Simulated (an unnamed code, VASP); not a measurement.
# SnF2 in two plane-wave programs, part 2 of 2

One calculation is typed for both programs; each brings its own data sets and cutoff. How far apart do they land?

VASP 6.6.1 and the unnamed code.

So far. Step 2 (VASP: single point, LDA): The run ends at a pressure of -2.07 GPa, with forces up to 0.35 eV/Å.

**3. The unnamed code: single point, LDA**

Level of this step: the unnamed code beside VASP: Kohn-Sham DFT, plane waves, LDA (unnamed code).

The unnamed code runs on its default PAW (the set named soft_2) files.

The same cell, functional (in two slightly different forms), mesh and smearing now go to the unnamed code, which takes its cutoff from its data sets.

Contents of input.yaml:

```yaml
crystal:
  lattice:
    - [6.6766, -2.45365, 0.0]
    - [6.6766, 2.45365, 0.0]
    - [-4.5542004588, 0.0, 13.0120349746]
  atoms:
    - { symbol: Sn, position: [0.59953, 0.63649, 0.18683] }
    - { symbol: Sn, position: [0.36351, 0.40047, 0.31317] }
    - { symbol: Sn, position: [0.40047, 0.36351, 0.81317] }
    - { symbol: Sn, position: [0.63649, 0.59953, 0.68683] }
    - { symbol: Sn, position: [0.8613, 0.88304, 0.05704] }
    - { symbol: Sn, position: [0.11696, 0.1387, 0.44296] }
    - { symbol: Sn, position: [0.1387, 0.11696, 0.94296] }
    - { symbol: Sn, position: [0.88304, 0.8613, 0.55704] }
    - { symbol: F, position: [0.79905, 0.14185, 0.41529] }
    - { symbol: F, position: [0.85815, 0.20095, 0.08471] }
    - { symbol: F, position: [0.20095, 0.85815, 0.58471] }
    - { symbol: F, position: [0.14185, 0.79905, 0.91529] }
    - { symbol: F, position: [0.51731, 0.83071, 0.03828] }
    - { symbol: F, position: [0.16929, 0.48269, 0.46172] }
    - { symbol: F, position: [0.48269, 0.16929, 0.96172] }
    - { symbol: F, position: [0.83071, 0.51731, 0.53828] }
    - { symbol: F, position: [0.50459, 0.01733, 0.30802] }
    - { symbol: F, position: [0.98267, 0.49541, 0.19198] }
    - { symbol: F, position: [0.49541, 0.98267, 0.69198] }
    - { symbol: F, position: [0.01733, 0.50459, 0.80802] }
    - { symbol: F, position: [0.605, 0.1628, 0.17918] }
    - { symbol: F, position: [0.8372, 0.395, 0.32082] }
    - { symbol: F, position: [0.395, 0.8372, 0.82082] }
    - { symbol: F, position: [0.1628, 0.605, 0.67918] }
hamiltonian:
  xc: lda
  pseudopotentials: { kind: paw }
kpoints:
  mp_grid: { grid: [4, 4, 2] }
scf:
  occupations: { method: gaussian, width: 0.01 }
  n_extra_bands: 10
output:
  forces: true
  stress: true
  eigenvalues: true
  write_density: true
  write_potential: true
  elf: true
  volumetric_format: npy
```

Launch:

```bash
dft run input.yaml --threads 8 --pin off --max-ram 18432MiB --backend cpu --events-out ev --progress --plain --runs-dir out
```

Numbers of over 12 decimals in the logs are rounded to 6 here.

Output:

```text
scf.n_extra_bands = 10 over 112 filled bands (N_el = 224.0): the run solves 122 bands
Engine: dft, aarch64-unknown-linux-gnu
Pseudopotentials: kind: paw
Pseudopotential: Sn, paw, valence charge 14, recommended cutoff 420 eV (normal), Sn.paw
Pseudopotential: F, paw, valence charge 7, recommended cutoff 420 eV (normal), F.paw
Functional definition: SPW92
  exchange = slater_x
  correlation = pw_c
Crystal: 24 atoms, lattice volume = 426.327 Å³
Basis set: ecut = 420 eV, 8331 PW (Γ)
Bands: 122, of which v1, the nominal top of the filled ones, is band 112 counted from 1 (111 counted from 0)
Symmetry: 4 space group operations
Space group: C2/c (ITA 15), of the structure as read, at distance tolerance 7.5e-5 Å
k-points: 14 of 32
Non-local potential: Sn, projectors of the file, l = 0: 2, l = 1: 2, l = 2: 2, l = 3: 2
Non-local potential: F, projectors of the file, l = 0: 2, l = 1: 2, l = 2: 1
PAW form: soft (Blöchl's): semilocal exchange-correlation on the pseudo side does not see the compensation charge
PAW frozen core: Sn, regenerated for the run's functional, and the local potential with it (the file was generated under x = pbe(κ = 0.804, μ = 0.219515), c = pbe(β = 0.066725))
PAW frozen core: F, regenerated for the run's functional, and the local potential with it (the file was generated under x = pbe(κ = 0.804, μ = 0.219515), c = pbe(β = 0.066725))
PAW one-centre angular grid: Sn, 590 points (default); XC on 64 Gauss nodes
PAW one-centre angular grid: F, 110 points (default); XC on 64 Gauss nodes
Initial density: superposition of atomic densities (neutral atoms: chi_scale 0, normalization atom), corrected by the library's trained network
Initial wavefunctions: pseudopotential atomic-orbital guess
Functional: x = slater, c = lda
SCF iter   1: F=—  HF=-59745.246592 eV  |F-HF|=—  |Δ(HF+E_count)|=         —  Δρ=1.88e-2  dr2=1.10e0  ethr=1.77e-3  ⟨swp⟩=6.0  Hψ=6750  notcnv=0
preconditioner: auto → Resta (q_TF=auto, 2.451 Å⁻¹)  ε∞=3.7  [insulator: Δε(μ)=3.003 eV  Ē_g=16.428 eV  σ=0.010 eV  W_gap=1.00  n_scr=102 (ndim 8)  ℏωp=26.9 eV  f_vac=0.115  D(μ)=0.00/eV (n_scr^D=0)  ε∞_Penn≈3.7]
SCF iter   2: F=—  HF=-59744.959686 eV  |F-HF|=—  |Δ(HF+E_count)|=   2.87e-1  Δρ=6.05e-3  dr2=5.84e-2  ethr=4.92e-4  ⟨swp⟩=2.4  Hψ=3430  notcnv=0  defer=58
SCF iter   3: F=—  HF=-59744.942914 eV  |F-HF|=—  |Δ(HF+E_count)|=   1.68e-2  Δρ=1.90e-3  dr2=9.15e-3  ethr=2.61e-5  ⟨swp⟩=2.1  Hψ=3035  notcnv=0  defer=58
SCF iter   4: F=—  HF=-59744.940093 eV  |F-HF|=—  |Δ(HF+E_count)|=   2.82e-3  Δρ=4.93e-4  dr2=7.64e-4  ethr=4.08e-6  ⟨swp⟩=2.9  Hψ=3032  notcnv=0  defer=58
SCF iter   5: F=—  HF=-59744.939988 eV  |F-HF|=—  |Δ(HF+E_count)|=   1.05e-4  Δρ=2.28e-4  dr2=1.54e-4  ethr=3.41e-7  ⟨swp⟩=2.0  Hψ=3218  notcnv=0  defer=58
SCF iter   6: F=—  HF=-59744.939976 eV  |F-HF|=—  |Δ(HF+E_count)|=   1.19e-5  Δρ=4.86e-5  dr2=9.65e-6  ethr=6.87e-8  ⟨swp⟩=2.0  Hψ=3217  notcnv=0  defer=58
SCF iter   7: F=—  HF=-59744.939839 eV  |F-HF|=—  |Δ(HF+E_count)|=   1.38e-4  Δρ=1.19e-5  dr2=7.51e-7  ethr=4.31e-9  ⟨swp⟩=2.0  Hψ=2434  notcnv=0  defer=58
SCF iter   8: F=—  HF=-59744.939839 eV  |F-HF|=—  |Δ(HF+E_count)|=   1.03e-7  Δρ=8.72e-6  dr2=2.23e-7  ethr=4.46e-11  ⟨swp⟩=15.3  Hψ=13960  notcnv=0
SCF iter   9: F=-59744.939839 eV  HF=-59744.939839 eV  |F-HF|=2.48e-8  |Δ(HF+E_count)|=   3.15e-8  Δρ=3.56e-6  dr2=3.98e-8  ethr=4.46e-11  ⟨swp⟩=9.5  Hψ=12222  notcnv=0
SCF 1 converged in 9 iterations: F = -59744.939839 eV  dr2 = 3.98e-8
  greatest PAW one-centre occupation: 0.995 electrons in one spin orbital (limit 2), on the Sn atom at site 3 (counted from 0), in its partial waves of l = 2
SCF converged after 9 iterations
Free energy (F): -59744.939839 eV
Harris-Foulkes:  -59744.939839 eV  (|F-HF|=2.48e-8)
Internal energy: -59744.939839 eV  (E = F + TS)
E sigma→0 (E₀):  -59744.939839 eV
Fermi energy:    5.966110 eV
--- Per-component energies (eV) ---
  E_band       = -1755.829595
  E_kinetic    = 4764.342267
  E_local      = -18961.889601  (includes V_loc(G=0)·N_el)
  E_nonlocal   = 985.189663
  E_hartree    = 8864.876740
  E_xc         = -4275.938505
  E_vxc        = -2396.829327  (∫ρ·V_xc dr)
  E_paw        = -34936.989902  (= ΣΔE_a)
  E_vpaw       = -3876.427009  (= ΣTr[D̂ρ^β])
  E_aug_tail   = 0.032191  (compensation charges beyond the density's cutoff)
  E_ewald      = -16189.773905
  E_core_change = 5.211213  (= ΣΔE_core)
  E_smearing   = -0.000000  (= −TS)
  E_closure    = -0.000000  (closes the sum)
  Σ components = -59744.939839   (vs F -59744.939839, Δ=0.00e0)
--- Forces (eV/Å), atoms counted from 1 ---
  atom   1  Sn     0.15135198    -0.07383637     0.00053801
  atom   2  Sn    -0.15135198    -0.07383637    -0.00053801
  atom   3  Sn    -0.15135198     0.07383637    -0.00053801
  atom   4  Sn     0.15135198     0.07383637     0.00053801
  atom   5  Sn     0.03436896    -0.02616236     0.01977939
  atom   6  Sn    -0.03436896    -0.02616236    -0.01977939
  atom   7  Sn    -0.03436896     0.02616236    -0.01977939
  atom   8  Sn     0.03436896     0.02616236     0.01977939
  atom   9  F     -0.01218965    -0.00756775     0.00882533
  atom  10  F      0.01218965    -0.00756775    -0.00882533
  atom  11  F      0.01218965     0.00756775    -0.00882533
  atom  12  F     -0.01218965     0.00756775     0.00882533
  atom  13  F      0.04387266    -0.16322581     0.19595342
  atom  14  F     -0.04387266    -0.16322581    -0.19595342
  atom  15  F     -0.04387266     0.16322581    -0.19595342
  atom  16  F      0.04387266     0.16322581     0.19595342
  atom  17  F     -0.11824185    -0.03654349    -0.05846751
  atom  18  F      0.11824185    -0.03654349     0.05846751
  atom  19  F      0.11824185     0.03654349     0.05846751
  atom  20  F     -0.11824185     0.03654349    -0.05846751
  atom  21  F      0.00422191     0.06972385     0.08933189
  atom  22  F     -0.00422191     0.06972385    -0.08933189
  atom  23  F     -0.00422191    -0.06972385    -0.08933189
  atom  24  F      0.00422191    -0.06972385     0.08933189
  max |Σ_I F_I| component: 2.60e-17 eV/Å
--- Stress (GPa, compression-positive) ---
       -2.798056       0.000000       0.122035
        0.000000      -1.799476      -0.000000
        0.122035      -0.000000      -2.108415
  P = ⅓ Tr σ = -2.2353 GPa (-22.353 kbar)
--- Band table (eV; the first three rows and the last of 14) ---
  k-point 0: bands = [... 108 lower, 3.9658, 3.9864, 4.0378, 4.1526, 7.5975, 8.3203, 8.3944, 8.4446, ... 6 higher]
  k-point 1: bands = [... 108 lower, 3.9688, 3.9688, 4.1380, 4.1380, 7.8543, 7.8543, 8.3098, 8.3098, ... 6 higher]
  k-point 2: bands = [... 108 lower, 3.8821, 3.9156, 4.0290, 4.1406, 7.6845, 8.3076, 8.3583, 8.4312, ... 6 higher]
  k-point 13: bands = [... 108 lower, 3.2324, 3.2324, 4.1882, 4.1882, 7.8094, 7.8094, 8.1567, 8.1567, ... 6 higher]
```

Run time: 13 s. Hardware: 8 threads of Arm Neoverse V2, shared host; peak memory 2.4 GiB.

In the SCF lines HF is the Harris–Foulkes energy and dr2 the Hartree energy of the density residual, in eV; the loop may stop once dr2 is under the threshold and the program's other checks hold. Hψ counts applications of the Hamiltonian.

The run ends at a pressure of -2.24 GPa, with forces up to 0.26 eV/Å.

**4. Side by side**

Known differences besides the PAW data sets themselves: the two LDA forms differ slightly; the cutoff is 420 eV in the unnamed code and 520 eV in VASP (PREC = Accurate, projectors in real space); the unnamed code makes its cores anew for this functional, VASP keeps those of its PBE data sets. Total energies have different zeros and are not compared.

Compared:

```tsv
quantity	unnamed code	VASP	difference
pressure (GPa)	-2.24	-2.07	-0.17
gap on the k mesh (eV)	3.057	3.014	+0.043
```

Forces on 10 of the 24 atoms, picked by the larger force of the two programs (eV/Å; atoms numbered as in POSCAR):

```tsv
atom	unnamed code x, y, z	VASP x, y, z
Sn7	-0.034, 0.026, -0.020	-0.012, 0.199, -0.021
Sn8	0.034, 0.026, 0.020	0.012, 0.199, 0.021
F13	0.044, -0.163, 0.196	0.054, -0.243, 0.249
F14	-0.044, -0.163, -0.196	-0.054, -0.243, -0.249
F15	-0.044, 0.163, -0.196	-0.054, 0.243, -0.249
F16	0.044, 0.163, 0.196	0.054, 0.243, 0.249
F17	-0.118, -0.037, -0.058	-0.187, -0.098, -0.058
F18	0.118, -0.037, 0.058	0.187, -0.098, 0.058
F19	0.118, 0.037, 0.058	0.187, 0.098, 0.058
F20	-0.118, 0.037, -0.058	-0.187, 0.098, -0.058
```

The forces differ by 63 meV/Å r.m.s., which is 54.0 % of the r.m.s. force of 0.12 eV/Å (both taken over all components). The unnamed code's pressure holds a Pulay correction of 0.70 GPa; VASP's holds none.

**5. What moves the difference**

The difference is large enough to ask for its cause, so further runs change the set-up of one program at a time, as the table lists.

```tsv
run	r.m.s. force difference (meV/Å)
as above	63
cores kept as stored, as VASP does, whose cores stay as stored	62
The unnamed code's larger PAW set (cutoff 1300 eV)	62
norm-conserving potentials (cutoff 1143 eV)	26
```

Wall times of the further runs, in the table's order: the unnamed code 8.3 s, the unnamed code 76 s and the unnamed code 44 s, on 8 threads of Arm Neoverse V2, shared host.

**6. Outcome**

```json
{
 "r.m.s. force difference (single point, LDA)": "63 meV/Å",
 "difference in gap on the k mesh (single point, LDA)": "0.043 eV"
}
```

**Reading.** The r.m.s. force difference is 63 meV/Å (single point, LDA), beyond the 12 meV/Å picked in this series as the mark of a large difference. For single point, LDA: with norm-conserving potentials (cutoff 1143 eV) the r.m.s. force difference shrinks in size, from 63 to 26 meV/Å. Differences of this kind measure data sets and numerical settings, not the functional's error against experiment.

[Lines on the potential files, build, host, timing and source positions are cut from VASP's logs without a mark.]

[Logs are printed without paths, hosts, clocks, repeated set-up lines and the standing remarks that a program may print on its own settings, such as how far it seeks lower states.]

[Hosts, paths, dates, database ids (printed as entryN), source tags and the programs' standing remarks are cut or masked in the printed files.]
